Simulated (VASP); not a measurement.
# CeCuSb2 (P4/nmm) in VASP: single point with PBEsol

Aim: the single point of CeCuSb2 with PBEsol.

Program: VASP 6.6.1. These are calculated values, not measurements. Logs are shortened: lines on timing, memory, paths and dates and some standing lists are left out, and cuts for length are marked.

### Step 1. The cell of the first run

It takes space group P4/nmm (No. 129, tetragonal). Conventional cell: a = 4.331 Å, b = 4.331 Å, c = 9.636 Å, α = 90.00°, β = 90.00°, γ = 90.00°. Within 4.4 Å of Ce (site symmetry 4mm) lie 9 Sb at 3.18 to 3.90 Å and 4 Cu at 3.22 Å and 4 Ce at 4.33 Å. Within 3.5 Å of Cu (site symmetry -4m2) lie 4 Sb at 2.65 Å and 4 Cu at 3.06 Å and 4 Ce at 3.22 Å. Sb (site symmetry 4mm) has 4 Cu at 2.65 Å and 4 Ce at 3.18 Å within 3.5 Å. Sb (site symmetry -4m2) has 8 Sb at 3.06 to 3.95 Å and 4 Ce at 3.26 Å within 4.0 Å.

### Step 2. Single point, PBEsol, collinear spin, antiferromagnetic start

Input file INCAR:

```
SYSTEM = CeCuSb2
PREC = Accurate
ENCUT = 520
EDIFF = 1E-6
ISMEAR = 0
SIGMA = 0.1
LREAL = .FALSE.
LASPH = .TRUE.
NELM = 150
ALGO = Normal
ISIF = 2
LWAVE = .FALSE.
LCHARG = .FALSE.
ISPIN = 2
MAGMOM = 1 -1 0 0 0 0 0 0
LORBIT = 11
LMAXMIX = 6
GGA = PS
NBANDS = 47
KPAR = 4
```

Input file KPOINTS:

```
Automatic mesh
0
G
  8 8 4
  0 0 0
```

Input file POSCAR:

```
CeCuSb2
1.0
    4.3308866234      0.0000000000      0.0000000000
    0.0000000000      4.3308866234      0.0000000000
    0.0000000000      0.0000000000      9.6359562603
Ce Cu Sb
2 2 4
Direct
    0.5000000000      0.0000000000      0.2467446946
    0.0000000000      0.5000000000      0.7532549204
    0.0000000000      0.0000000000      0.0000002788
    0.5000000000      0.5000000000      0.0000002788
    0.5000000000      0.0000000000      0.8423393038
    0.0000000000      0.5000000000      0.1576614756
    0.0000000000      0.0000000000      0.4999995241
    0.5000000000      0.5000000000      0.4999995241
```

Potentials or basis: VASP PAW PBE potentials, release 64 (Ce, Cu, Sb).

Launch:

```
$ cat potpaw_PBE.64/Ce/POTCAR potpaw_PBE.64/Cu/POTCAR potpaw_PBE.64/Sb/POTCAR > POTCAR
$ mpirun -np 4 vasp_std > vasp.out
```

OUTCAR:

```text
SYSTEM = CeCuSb2
   PREC = Accurate
   ENCUT = 520
   EDIFF = 1E-6
   ISMEAR = 0
   LREAL = .FALSE.
   LASPH = .TRUE.
   NELM = 150
   ISIF = 2
   ISPIN = 2
   LORBIT = 11
   GGA = PS

 ion  position               nearest neighbor table
   1  0.500  0.000  0.247-   6 3.18   6 3.18   6 3.18   6 3.18   8 3.26   8 3.26   7 3.26   7 3.26

   2  0.000  0.500  0.753-   5 3.18   5 3.18   5 3.18   5 3.18   7 3.26   8 3.26   8 3.26   7 3.26

   3  0.000  0.000  0.000-   5 2.65   5 2.65   6 2.65   6 2.65
   4  0.500  0.500  0.000-   5 2.65   5 2.65   6 2.65   6 2.65
   5  0.500  0.000  0.842-   3 2.65   4 2.65   4 2.65   3 2.65   2 3.18   2 3.18   2 3.18   2 3.18

   6  0.000  0.500  0.158-   3 2.65   4 2.65   3 2.65   4 2.65   1 3.18   1 3.18   1 3.18   1 3.18

   7  0.000  0.000  0.500-   8 3.06   8 3.06   8 3.06   8 3.06   1 3.26   1 3.26   2 3.26   2 3.26

   8  0.500  0.500  0.500-   7 3.06   7 3.06   7 3.06   7 3.06   1 3.26   1 3.26   2 3.26   2 3.26

  LATTYP: Found a simple tetragonal cell.
 ALAT       =     4.3308866234
 C/A-ratio  =     2.2249384706

  Lattice vectors:

 A1 = (   4.3308866234,   0.0000000000,   0.0000000000)
 A2 = (   0.0000000000,   4.3308866234,   0.0000000000)
 A3 = (   0.0000000000,   0.0000000000,   9.6359562603)

Analysis of symmetry for initial positions (statically):
=====================================================================
 Subroutine PRICEL returns:
 Original cell was already a primitive cell.

 Routine SETGRP: Setting up the symmetry group for a
 simple tetragonal supercell.

 Subroutine GETGRP returns: Found 16 space group operations
 (whereof  8 operations were pure point group operations)
 out of a pool of 16 trial point group operations.

The static configuration has the point symmetry D_2d.
 The point group associated with its full space group is D_4h.

Analysis of symmetry for dynamics (positions and initial velocities):
=====================================================================
 Subroutine PRICEL returns:
 Original cell was already a primitive cell.

 Routine SETGRP: Setting up the symmetry group for a
 simple tetragonal supercell.

 Subroutine GETGRP returns: Found 16 space group operations
 (whereof  8 operations were pure point group operations)
 out of a pool of 16 trial point group operations.

The dynamic configuration has the point symmetry D_2d.
 The point group associated with its full space group is D_4h.

Analysis of structural, dynamic, and magnetic symmetry:
=====================================================================
 Subroutine PRICEL returns:
 Original cell was already a primitive cell.

 Routine SETGRP: Setting up the symmetry group for a
 simple tetragonal supercell.

 Subroutine GETGRP returns: Found 16 space group operations
 (whereof  8 operations were pure point group operations)
 out of a pool of 16 trial point group operations.

The overall configuration has the point symmetry D_2d.
 The point group associated with its full space group is D_4h.

 Subroutine INISYM returns: Found 16 space group operations
 (whereof  8 operations are pure point group operations),
 and found     1 'primitive' translations

----------------------------------------------------------------------------------------

                                     Primitive cell

  volume of cell :     180.7376

  direct lattice vectors                    reciprocal lattice vectors
     4.330886623  0.000000000  0.000000000     0.230899603  0.000000000  0.000000000
     0.000000000  4.330886623  0.000000000     0.000000000  0.230899603  0.000000000
     0.000000000  0.000000000  9.635956260     0.000000000  0.000000000  0.103777972

  length of vectors
[... 77 lines left out ...]
   number of dos      NEDOS =    301   number of ions     NIONS =      8
   total plane-waves  NPLWV =  73728
   dimension x,y,z NGX =    32 NGY =   32 NGZ =   72
   dimension x,y,z NGXF=    64 NGYF=   64 NGZF=  144
   ions per type =               2   2   4
   NGX,Y,Z   is equivalent  to a cutoff of  12.28, 12.28, 12.42 a.u.
   NGXF,Y,Z  is equivalent  to a cutoff of  24.57, 24.57, 24.84 a.u.
 SYSTEM =  CeCuSb2
   PREC   = accura    normal or accurate (medium, high low for compatibility)
   ISTART =      0    job   : 0-new  1-cont  2-samecut
   ICHARG =      2    charge: 1-file 2-atom 10-const
   ISPIN  =      2    spin polarized calculation?
   LNONCOLLINEAR =      F non collinear calculations
   LSORBIT =      F    spin-orbit coupling
   LASPH  =      T    aspherical Exc in radial PAW
   ENCUT  =  520.0 eV  38.22 Ry    6.18 a.u.   8.05  8.05 17.92*2*pi/ulx,y,z
   NELM   =    150;   NELMIN=  2; NELMDL= -5     # of ELM steps
   EDIFF  = 0.1E-05   stopping-criterion for ELM
   LREAL  =      F    real-space projection
   EDIFFG = 0.1E-04   stopping-criterion for IOM
   NSW    =      0    number of steps for IOM
   IBRION =     -1    ionic relax: 0-MD 1-quasi-New 2-CG
   NFREE  =      0    steps in history (QN), initial steepest desc. (CG)
   ISIF   =      2    stress and relaxation
   ISYM   =      2    0-nonsym 1-usesym 2-fastsym
   POTIM  = 0.5000    time-step for ionic-motion
   TEBEG  =    0.0;   TEEND  =   0.0 temperature during run
   PSTRESS=    0.0 pullay stress
   NELECT =      66.0000    total number of electrons
   NUPDOWN=      -1.0000    fix difference up-down
   EMIN   =  10.00;   EMAX   =-10.00  energy-range for DOS
   EFERMI =   0.00;   METHOD = LEGACY
   ISMEAR =     0;   SIGMA  =   0.10  broadening in eV -4-tet -1-fermi 0-gaus
   EFERMI_NEDOS =   21; number of points for ismear=-14 and -15
   IALGO  =     38    algorithm
   IMIX   =      4    mixing-type and parameters
     AMIX     =   0.40;   BMIX     =  1.00
     AMIX_MAG =   1.60;   BMIX_MAG =  1.00
  volume/ion in A,a.u.               =      22.59       152.46
  Fermi-wavevector in a.u.,A,eV,Ry     =   1.170146  2.211255 18.629659  1.369241
  Thomas-Fermi vector in A             =   2.306609
   LORBIT       =     11    0 simple, 1 ext, 2 COOP (PROOUT), +10 PAW based schemes
   GGA     = PS    functional components
   LHFCALC =     F    Hartree Fock is set to
   AEXX    =    0.0000 exact exchange contribution
   IVDW    =     0    specifies the selected vdW correction
   LEPSILON=     F    determine dielectric tensor
   LRPA    =     F    only Hartree local field effects (RPA)
 spin polarized calculation
 Gauss-broadening in eV      SIGMA  =   0.10
  energy-cutoff  :      520.00
  volume of cell :      180.74
 maximum number of plane-waves:      4920
   NGX = 17   NGY = 17   NGZ = 35

 number of electron      66.0000000 magnetization       0.0000000

 number of electron      65.9999984 magnetization      -0.0000000

 Free energy of the ion-electron system (eV)
  ---------------------------------------------------
  ext. energy  EPLUGINS =         0.00000000
  ---------------------------------------------------
  free energy    TOTEN  =       -45.34722794 eV

  energy without entropy =      -45.29427010  energy(sigma->0) =      -45.32074902

 E-fermi :   8.8521     XC(G=0): -11.0159

 val. band max:        8.8472116073   @ k =   0.2500   0.1250   0.2500
 cond. band min:       8.8573070491   @ k =   0.2500   0.1250   0.0000
 fundamental gap:      0.0100954418
 Fermi energy:         8.8521086903

 spin component 1

 k-point     1 :       0.0000    0.0000    0.0000
  band No.  band energies     occupation
      1     -25.9785      1.00000
      2     -25.7311      1.00000
      3      -8.9679      1.00000
      4      -8.7523      1.00000
      5      -8.7523      1.00000
      6      -8.7412      1.00000
[... 1141 lines left out ...]
     44       9.4656      0.00000
     45       9.4797      0.00000

 [... further k-points ...]

 spin component 2

 k-point     1 :       0.0000    0.0000    0.0000
  band No.  band energies     occupation
      1     -25.9780      1.00000
      2     -25.7316      1.00000
      3      -8.9676      1.00000
      4      -8.7518      1.00000
      5      -8.7518      1.00000
      6      -8.7415      1.00000
[... 1141 lines left out ...]
     44       9.4651      0.00000
     45       9.4794      0.00000

 [... further k-points ...]

 [bands above 45 left out]

------------------------ aborting loop because EDIFF is reached ----------------------------------------

  FORCE on cell =-STRESS in cart. coord.  units (eV):
  Direction    XX          YY          ZZ          XY          YZ          ZX
  --------------------------------------------------------------------------------------
  -------------------------------------------------------------------------------------
  Total        0.1538997      0.1538997      0.0439155      0.0000000      0.0000000     -0.0000000
  in kB        1.3642688      1.3642688      0.3892957      0.0000000      0.0000000     -0.0000000
  external PRESSURE =       1.0392778 kB  Pullay stress =       0.0000000 kB

 VOLUME and BASIS-vectors are now :
 -----------------------------------------------------------------------------
  energy-cutoff  :      520.00
  volume of cell :      180.74
      direct lattice vectors                 reciprocal lattice vectors
     4.330886623  0.000000000  0.000000000     0.230899603  0.000000000  0.000000000
     0.000000000  4.330886623  0.000000000     0.000000000  0.230899603  0.000000000
     0.000000000  0.000000000  9.635956260     0.000000000  0.000000000  0.103777972

 POSITION                                       TOTAL-FORCE (eV/Angst)
 -----------------------------------------------------------------------------------
      2.16544      0.00000      2.37762        -0.000000      0.000000      0.019213
      0.00000      2.16544      7.25833         0.000000     -0.000000     -0.019213
      0.00000      0.00000      0.00000        -0.000000      0.000000      0.000000
      2.16544      2.16544      0.00000         0.000000      0.000000      0.000000
      2.16544      0.00000      8.11674         0.000000      0.000000     -0.046667
      0.00000      2.16544      1.51922         0.000000     -0.000000      0.046667
      0.00000      0.00000      4.81797         0.000000     -0.000000      0.000000
      2.16544      2.16544      4.81797         0.000000      0.000000      0.000000
 -----------------------------------------------------------------------------------
    total drift:                                0.000000     -0.000000      0.001244

  FREE ENERGIE OF THE ION-ELECTRON SYSTEM (eV)
  ---------------------------------------------------
  free  energy   TOTEN  =       -45.3472279446 eV

  energy  without entropy=      -45.2942701028  energy(sigma->0) =      -45.32074902

 total charge

# of ion       s       p       d       f       tot
--------------------------------------------------
    1        2.017   5.683   0.886   1.051   9.636
    2        2.017   5.683   0.886   1.051   9.636
    3        0.427   0.373   9.191   0.000   9.991
    4        0.427   0.373   9.191   0.000   9.991
    5        1.119   1.360   0.045   0.000   2.524
    6        1.119   1.360   0.045   0.000   2.524
    7        1.169   1.254   0.039   0.000   2.463
    8        1.169   1.254   0.039   0.000   2.463
--------------------------------------------------
tot          9.466  17.338  20.323   2.102  49.228

 magnetization (x)

# of ion       s       p       d       f       tot
--------------------------------------------------
    1       -0.001  -0.001   0.024   0.490   0.512
    2        0.001   0.001  -0.024  -0.490  -0.512
    3        0.000   0.000   0.000   0.000   0.000
    4        0.000   0.000   0.000   0.000   0.000
    5        0.001   0.004  -0.002   0.000   0.004
    6       -0.001  -0.004   0.002   0.000  -0.004
    7        0.000   0.000   0.000   0.000   0.000
    8        0.000   0.000   0.000   0.000   0.000
--------------------------------------------------
tot          0.000   0.000   0.000   0.000   0.000
```

Wall time 11 min (4 MPI ranks of AMD EPYC 7R43 (Zen 3), shared host); peak memory 0.72 GiB.

Results:

| Property | Result |
| --- | --- |
| Free energy | -45.3472 eV |
| Pressure | 0.1 GPa |
| Largest force | 0.047 eV/Å |
| Band gap on the k mesh | zero (filled and empty bands overlap) |
| Net moment | 0.00 μB per cell |
| Site moments | Ce +0.51, -0.51; Cu +0.00; Sb +0.00, -0.00 (each value once) μB |
| Valence electrons inside the program's atomic spheres | Ce 9.64; Cu 9.99; Sb 2.52, 2.46 (each value once) |

Forces on the atoms (eV/Å):
```
Ce   0.000  0.000  0.019
Ce   0.000  0.000 -0.019
Cu   0.000  0.000  0.000
Cu   0.000  0.000  0.000
Sb   0.000  0.000 -0.047
Sb   0.000  0.000  0.047
Sb   0.000  0.000  0.000
Sb   0.000  0.000  0.000
```

Caveat: the magnetic or orbital state may not be the lowest; the antiferromagnetic order is the one typed at the start, and another may lie lower; the PAW data sets were made with another functional, which shifts forces and pressure a little; spin-orbit coupling is left out, which moves the levels of the heavy elements; semilocal functionals describe open f shells poorly, which spoils levels, moments and volumes. The state reached can hang on the start; a lower one may exist.
